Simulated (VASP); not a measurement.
# A VASP study of CdSe (Cadmoselite) (optB86b-vdW): structure first, properties next, part 5 of 7

What structure and properties does optB86b-vdW give CdSe (Cadmoselite), and how near are they to the measured ones? The start is a cell from a database of measured crystal structures.

VASP 6.6.1, plane waves and PAW; the level of theory is named at each step.

So far, gap on the k-mesh (eV): step 2 (full relaxation (optB86b-vdW)) 0.487; step 6 (density of states (optB86b-vdW)) 0.489; step 8 (independent-particle dielectric function (optB86b-vdW)) 0.489. The relaxed cell has a = 4.336, c = 7.096 Å (conventional setting).

**9. Band structure (optB86b-vdW + SOC)**

This step: optB86b-vdW, spin-orbit coupling; plane waves and PAW (Cd, Se) (VASP 6.6.1).

Levels along the symmetry lines show where the bands peak and cross; KPOINTS_OPT computes them in the converged potential. Spin-orbit coupling needs spinors and the noncollinear program, where each band holds one electron.

Input file INCAR:

```
SYSTEM = CdSe
PREC = Accurate
ENCUT = 400
EDIFF = 1E-06
NELM = 100
ISMEAR = 0
SIGMA = 0.05
LREAL = .FALSE.
ALGO = Normal
GGA = MK
AGGAC = 0
LUSE_VDW = .TRUE.
PARAM1 = 0.1234
PARAM2 = 1
LASPH = .TRUE.
LNONCOLLINEAR = .TRUE.
MAGMOM = 0 0 0 0 0 0 0 0 0 0 0 0
NBANDS = 48
GGA_COMPAT = .FALSE.
LSORBIT = .TRUE.
LORBIT = 11
LWAVE = .FALSE.
LCHARG = .FALSE.
KPAR = 4
```

Input file POSCAR:

```
CdSe
1.0
    4.3360081494      0.0000000000      0.0000000000
   -2.1680040747      3.7550932084      0.0000000000
    0.0000000000      0.0000000000      7.0960939201
Cd Se
2 2
Direct
    0.3333333333      0.6666666667      0.0009583298
    0.6666666667      0.3333333333      0.5009583298
    0.3333333333      0.6666666667      0.3758316702
    0.6666666667      0.3333333333      0.8758316702
```

Input file KPOINTS:

```
Automatic mesh
0
Gamma
5 5 3
0 0 0
```

Input file KPOINTS_OPT:

```
Line mode
16
Line-mode
Reciprocal
  0.00000000   0.00000000   0.00000000 GAMMA
  0.50000000   0.00000000   0.00000000 M

  0.50000000   0.00000000   0.00000000 M
  0.33333333   0.33333333   0.00000000 K

  0.33333333   0.33333333   0.00000000 K
  0.00000000   0.00000000   0.00000000 GAMMA

  0.00000000   0.00000000   0.00000000 GAMMA
  0.00000000   0.00000000   0.50000000 A

  0.00000000   0.00000000   0.50000000 A
  0.50000000   0.00000000   0.50000000 L

  0.50000000   0.00000000   0.50000000 L
  0.33333333   0.33333333   0.50000000 H

  0.33333333   0.33333333   0.50000000 H
  0.00000000   0.00000000   0.50000000 A

  0.50000000   0.00000000   0.50000000 L
  0.50000000   0.00000000   0.00000000 M

  0.33333333   0.33333333   0.00000000 K
  0.33333333   0.33333333   0.50000000 H
```

PAW data sets: Cd and Se (PBE family, release 64).

On the command line:

```sh
mpirun -np 4 vasp_ncl
```

Log:

```text
[... set-up lines as in an earlier step ...]
 entering main loop
       N       E                     dE             d eps       ncg     rms          rms(c)
DAV:   1     0.224539867136E+03    0.22454E+03   -0.14697E+04  1456   0.110E+03
DAV:   2     0.106953442902E+02   -0.21384E+03   -0.20717E+03  1624   0.303E+02
DAV:   3    -0.207885540614E+01   -0.12774E+02   -0.12701E+02  1704   0.735E+01
DAV:   4    -0.220849498429E+01   -0.12964E+00   -0.12954E+00  1616   0.696E+00
DAV:   5    -0.220964303720E+01   -0.11481E-02   -0.11479E-02  1712   0.599E-01    0.829E+00
DAV:   6    -0.146794540824E+01    0.74170E+00   -0.14435E+00  1688   0.120E+01    0.658E+00
DAV:   7    -0.144104952027E+01    0.26896E-01   -0.55811E-01  1624   0.399E+00    0.275E+00
DAV:   8    -0.143920773557E+01    0.18418E-02   -0.53349E-02  1528   0.242E+00    0.680E-01
DAV:   9    -0.143895493120E+01    0.25280E-03   -0.33858E-03  1624   0.593E-01    0.221E-01
DAV:  10    -0.143910310382E+01   -0.14817E-03   -0.16457E-03  1592   0.392E-01    0.624E-02
DAV:  11    -0.143921957412E+01   -0.11647E-03   -0.52913E-04  1552   0.265E-01    0.607E-02
DAV:  12    -0.143921745659E+01    0.21175E-05   -0.57382E-05  1608   0.646E-02    0.116E-02
DAV:  13    -0.143921263870E+01    0.48179E-05   -0.16799E-05  1592   0.274E-02    0.489E-03
DAV:  14    -0.143921266154E+01   -0.22844E-07   -0.20433E-06  1336   0.950E-03
   1 F= -.14392127E+01 E0= -.14392127E+01  d E =-.112223E-08  mag=    -0.0000     0.0000    -0.0000
 Start KPOINTS_OPT (optional k-point list driver)
k-point batch [1-15\144]
       N       E                     dE             ncg
DAV:   1     0.461683742592E+03   -0.45926E+04     1456
DAV:   2    -0.278036246598E+04   -0.32420E+04     1664
DAV:   3    -0.296539751114E+04   -0.18504E+03     1704
DAV:   4    -0.296744327141E+04   -0.20458E+01     1616
DAV:   5    -0.296746766401E+04   -0.24393E-01     1688
DAV:   6    -0.296746819756E+04   -0.53356E-03     1616
DAV:   7    -0.296746821160E+04   -0.14039E-04     1440
DAV:   8    -0.296746821215E+04   -0.54578E-06     1088
[...]
k-point batch [136-144\144]
       N       E                     dE             ncg
DAV:   1     0.591306504895E+04   -0.86397E+04      880
DAV:   2     0.406065721614E+04   -0.18524E+04      944
DAV:   3     0.395977064815E+04   -0.10089E+03     1064
DAV:   4     0.395890087289E+04   -0.86978E+00      928
DAV:   5     0.395889480916E+04   -0.60637E-02      960
DAV:   6     0.395889473975E+04   -0.69411E-04      928
DAV:   7     0.395889473850E+04   -0.12463E-05      824
DAV:   8     0.395889473847E+04   -0.30314E-07      624
```

Run time: 10 min. Hardware: 4 MPI ranks of AMD EPYC 7R13 (Zen 3), shared host; peak memory 2.8 GiB.

OUTCAR, selected parts (step 9):

```text
   k-points           NKPTS =     15   k-points in BZ     NKDIM =     15   number of bands    NBANDS=     48

   NELECT =      36.0000    total number of electrons

 E-fermi :   0.9575

 k-point     1 :       0.0000    0.0000    0.0000
  band No.  band energies     occupation
    ...
     32       0.3899      1.00000
     33       0.7361      1.00000
     34       0.7361      1.00000
     35       0.7742      1.00000
     36       0.7742      1.00000
     37       1.1405      0.00000
     38       1.1405      0.00000
     39       2.7604      0.00000
     40       2.7604      0.00000
     41       6.2473      0.00000
    ...

Total vdW correction in eV:      7.5943987

  Total        0.0108061      0.0108061     -0.0270086      0.0000000     -0.0000000      0.0000000
  in kB        0.1498472      0.1498472     -0.3745265      0.0000000     -0.0000000      0.0000000
  external PRESSURE =      -0.0249440 kB  Pullay stress =       0.0000000 kB

 POSITION                                       TOTAL-FORCE (eV/Angst)
 -----------------------------------------------------------------------------------
     -0.00000      2.50340      0.00680        -0.000000      0.000000      0.002071
      2.16800      1.25170      3.55485         0.000000     -0.000000      0.002071
     -0.00000      2.50340      2.66694         0.000000      0.000000     -0.002071
      2.16800      1.25170      6.21498         0.000000     -0.000000     -0.002071
 -----------------------------------------------------------------------------------
    total drift:                               -0.000000      0.000000     -0.001044

  FREE ENERGIE OF THE ION-ELECTRON SYSTEM (eV)
  ---------------------------------------------------
  free  energy   TOTEN  =        -1.4392126615 eV

  energy  without entropy=       -1.4392126604  energy(sigma->0) =       -1.43921266

Total vdW correction in eV:      7.5943770

 Spin-Orbit-Coupling matrix elements
 Ion:    1  E_soc:     -0.0578498
 Ion:    2  E_soc:     -0.0578498
 Ion:    3  E_soc:     -0.0401415
 Ion:    4  E_soc:     -0.0401415

 magnetization (x)
# of ion       s       p       d       tot
------------------------------------------
    1        0.000  -0.000  -0.000   0.000
    2       -0.000   0.000   0.000  -0.000
    3        0.000   0.000   0.000   0.000
    4        0.000   0.000   0.000   0.000
--------------------------------------------------
tot          0.000  -0.000  -0.000   0.000

 magnetization (y)
# of ion       s       p       d       tot
------------------------------------------
    1        0.000  -0.000   0.000  -0.000
    2        0.000  -0.000   0.000  -0.000
    3        0.000   0.000   0.000   0.000
    4        0.000   0.000   0.000   0.000
--------------------------------------------------
tot          0.000  -0.000   0.000  -0.000

 magnetization (z)
# of ion       s       p       d       tot
------------------------------------------
    1        0.000   0.000   0.000   0.000
    2       -0.000   0.000   0.000   0.000
    3        0.000  -0.000  -0.000  -0.000
    4        0.000   0.000   0.000   0.000
--------------------------------------------------
tot          0.000   0.000   0.000   0.000

[... 7 parts as in an earlier step ...]

[... 9 further parts left out ...]
```

Numbers from this step:

- SCF cycles: 14
- bands: 48
- irreducible k-points: 15
- free energy (TOTEN): -1.439 eV
- Fermi energy: 0.9575 eV
- pressure: -0.002494 GPa
- least gap on mesh and path: 0.3662 eV
- least direct gap on mesh and path: 0.3663 eV

On-site spin-orbit energy by atom:

```csv
atom,on-site spin-orbit energy (eV)
Cd1,-0.0578
Cd2,-0.0578
Se3,-0.0401
Se4,-0.0401
```

The electronic bands at the labelled points (eV, zero at the valence-band top; v1 is the highest filled band, c1 the lowest empty one):

```csv
point,v4,v3,v2,v1,c1,c2,c3,c4
Γ,-0.04,-0.04,0.00,0.00,0.37,0.37,1.99,1.99
0.53 of the way,-0.74,-0.73,-0.49,-0.46,2.41,2.41,3.26,3.30
M,-1.43,-1.43,-0.83,-0.83,2.94,2.94,3.14,3.14
0.53 of the way,-1.63,-1.56,-1.37,-1.33,3.67,3.73,4.09,4.14
K,-1.96,-1.93,-1.71,-1.71,4.03,4.03,4.32,4.50
0.47 of the way,-0.95,-0.95,-0.76,-0.73,2.88,2.90,3.93,4.01
Γ,-0.04,-0.04,0.00,0.00,0.37,0.37,1.99,1.99
0.47 of the way,-0.33,-0.33,-0.10,-0.10,1.38,1.38,2.06,2.06
A,-0.38,-0.38,-0.38,-0.38,2.12,2.12,2.12,2.12
0.47 of the way,-0.93,-0.93,-0.93,-0.93,3.09,3.09,3.12,3.12
L,-1.35,-1.35,-1.35,-1.35,2.69,2.69,2.69,2.69
0.53 of the way,-1.29,-1.29,-1.23,-1.23,3.20,3.20,3.27,3.27
H,-1.24,-1.24,-1.18,-1.18,3.46,3.46,3.53,3.53
0.47 of the way,-1.39,-1.39,-1.28,-1.28,3.40,3.40,3.48,3.48
A,-0.38,-0.38,-0.38,-0.38,2.12,2.12,2.12,2.12
jump to L,-1.35,-1.35,-1.35,-1.35,2.69,2.69,2.69,2.69
0.47 of the way,-1.26,-1.26,-1.00,-1.00,2.52,2.52,3.13,3.13
M,-1.43,-1.43,-0.83,-0.83,2.94,2.94,3.14,3.14
jump to K,-1.96,-1.93,-1.71,-1.71,4.03,4.03,4.32,4.50
0.47 of the way,-1.65,-1.62,-1.57,-1.57,3.95,4.06,4.11,4.11
H,-1.24,-1.24,-1.18,-1.18,3.46,3.46,3.53,3.53
```

Of the projections kept (Cd, Se), the largest for each band there; the rest of the weight can lie on other orbitals:

```csv
point,v4,v3,v2,v1,c1,c2,c3,c4
Γ,Se 0.83,Se 0.83,Se 0.83,Se 0.83,Cd 0.59,Cd 0.59,Cd 0.67,Cd 0.67
M,Se 0.77,Se 0.77,Se 0.81,Se 0.81,Cd 0.54,Cd 0.54,Cd 0.67,Cd 0.67
K,Se 0.76,Se 0.76,Se 0.77,Se 0.77,Cd 0.64,Cd 0.64,Se 0.56,Se 0.58
Γ,Se 0.83,Se 0.83,Se 0.83,Se 0.83,Cd 0.59,Cd 0.59,Cd 0.67,Cd 0.67
A,Se 0.82,Se 0.82,Se 0.82,Se 0.82,Cd 0.52,Cd 0.52,Cd 0.52,Cd 0.52
L,Se 0.79,Se 0.79,Se 0.79,Se 0.79,Cd 0.64,Cd 0.64,Cd 0.64,Cd 0.64
```

The gap moves by -0.12 eV against optB86b-vdW, which ran on another mesh.

The path shows a direct gap of 0.37 eV (valence top at Γ, conduction bottom at Γ).

**10. A semilocal run for the hybrid's start**

This step: PBEsol; plane waves and PAW (Cd, Se) (VASP 6.6.1).

A hybrid converges badly from random orbitals, so a cheap semilocal run writes a WAVECAR on the same mesh first.

Input file INCAR:

```
SYSTEM = CdSe
PREC = Accurate
ENCUT = 400
EDIFF = 1E-05
NELM = 100
ISMEAR = 0
SIGMA = 0.05
LREAL = .FALSE.
ALGO = Normal
GGA = PS
NBANDS = 24
LORBIT = 11
LWAVE = .TRUE.
LCHARG = .FALSE.
KPAR = 4
```

POSCAR is that of step 9.

Input file KPOINTS:

```
Automatic mesh
0
Gamma
4 4 2
0 0 0
```

On the command line:

```sh
mpirun -np 4 vasp_std
```

Log:

```text
[banner, memory and clock lines left out]
running    4 mpi-ranks, on    1 nodes
 distrk:  each k-point on    1 cores,    4 groups
 distr:  one band on    1 cores,    1 groups

 POSCAR found type information on POSCAR CdSe
 POSCAR found :  2 types and       4 ions
 [... a notice as in an earlier step ...]

 LDA part: xc-table for (Slater+PW92), standard interpolation
 POSCAR, INCAR and KPOINTS ok, starting setup
 FFT: planning ... GRIDC
 FFT: planning ... GRID_SOFT
 FFT: planning ... GRID
 WAVECAR not read
 entering main loop
       N       E                     dE             d eps       ncg     rms          rms(c)
DAV:   1     0.204032498212E+03    0.20403E+03   -0.14899E+04   384   0.109E+03
DAV:   2    -0.331052841134E+01   -0.20734E+03   -0.20259E+03   456   0.296E+02
DAV:   3    -0.130096799960E+02   -0.96992E+01   -0.96748E+01   456   0.665E+01
DAV:   4    -0.130708803200E+02   -0.61200E-01   -0.61193E-01   448   0.514E+00
DAV:   5    -0.130713342165E+02   -0.45390E-03   -0.45389E-03   472   0.397E-01    0.802E+00
DAV:   6    -0.123270574343E+02    0.74428E+00   -0.15442E+00   504   0.128E+01    0.648E+00
DAV:   7    -0.122879282684E+02    0.39129E-01   -0.49701E-01   416   0.378E+00    0.283E+00
DAV:   8    -0.122845214042E+02    0.34069E-02   -0.53304E-02   416   0.249E+00    0.342E-01
DAV:   9    -0.122838898926E+02    0.63151E-03   -0.81697E-03   464   0.110E+00    0.108E-01
DAV:  10    -0.122839519620E+02   -0.62069E-04   -0.85462E-04   448   0.316E-01    0.667E-02
DAV:  11    -0.122840242786E+02   -0.72317E-04   -0.20328E-04   408   0.100E-01    0.261E-02
DAV:  12    -0.122840059687E+02    0.18310E-04   -0.76522E-05   480   0.948E-02    0.845E-03
DAV:  13    -0.122840090472E+02   -0.30785E-05   -0.15218E-05   328   0.183E-02
   1 F= -.12284009E+02 E0= -.12284009E+02  d E =-.816523E-12
 writing wavefunctions
```

The job ended after 13 s (4 MPI ranks; peak memory 0.63 GiB; 48 s of CPU time).

From OUTCAR (step 10):

```text
   k-points           NKPTS =      8   k-points in BZ     NKDIM =      8   number of bands    NBANDS=     24

   NELECT =      36.0000    total number of electrons

 E-fermi :   0.8683

 k-point     1 :       0.0000    0.0000    0.0000
  band No.  band energies     occupation
    ...
     14      -0.1049      2.00000
     15      -0.1049      2.00000
     16       0.5704      2.00000
     17       0.6326      2.00000
     18       0.6326      2.00000
     19       1.0999      0.00000
     20       2.7070      0.00000
     21       6.4021      0.00000
     22       6.4021      0.00000
     23       6.6456      0.00000
    ...

  Total       -0.8271214     -0.8271214     -1.1037641      0.0000000      0.0000000      0.0000000
  in kB      -11.4696377    -11.4696377    -15.3058227      0.0000000      0.0000000      0.0000000
  external PRESSURE =     -12.7483660 kB  Pullay stress =       0.0000000 kB

 POSITION                                       TOTAL-FORCE (eV/Angst)
 -----------------------------------------------------------------------------------
     -0.00000      2.50340      0.00680         0.000000     -0.000000      0.005992
      2.16800      1.25170      3.55485        -0.000000      0.000000      0.005992
     -0.00000      2.50340      2.66694        -0.000000     -0.000000     -0.005992
      2.16800      1.25170      6.21498        -0.000000     -0.000000     -0.005992
 -----------------------------------------------------------------------------------
    total drift:                               -0.000000      0.000000     -0.001167

  FREE ENERGIE OF THE ION-ELECTRON SYSTEM (eV)
  ---------------------------------------------------
  free  energy   TOTEN  =       -12.2840090472 eV

  energy  without entropy=      -12.2840090472  energy(sigma->0) =      -12.28400905

[... 7 parts as in an earlier step ...]

[... 9 further parts left out ...]
```

Numbers from this step:

```yaml
scf_cycles: 13
bands: 24
irreducible_k_points: 8
free_energy_toten: -12.28 eV
fermi_energy: 0.8683 eV
pressure: -1.275 GPa
gap_on_the_k_mesh: 0.4673 eV
least_direct_gap_on_the_k_mesh: 0.4673 eV
```

The run ends at a pressure of -1.27 GPa, with forces up to 0.0060 eV/Å.

(Part 5 of 7 ends here.)

[Lines on the potential files, build, host, timing and source positions are cut from VASP's logs without a mark.]

[Logs are printed without paths, hosts, clocks, repeated set-up lines and the standing remarks that a program may print on its own settings, such as how far it seeks lower states.]

[Hosts, paths, dates, database ids (printed as entryN), source tags and the programs' standing remarks are cut or masked in the printed files.]

[A measured line is paired with the nearest computed mode of its activity, which favours agreement.]

[In band tables of VASP the shares of atoms and orbitals are scaled to a sum of 1 inside the atoms' spheres.]
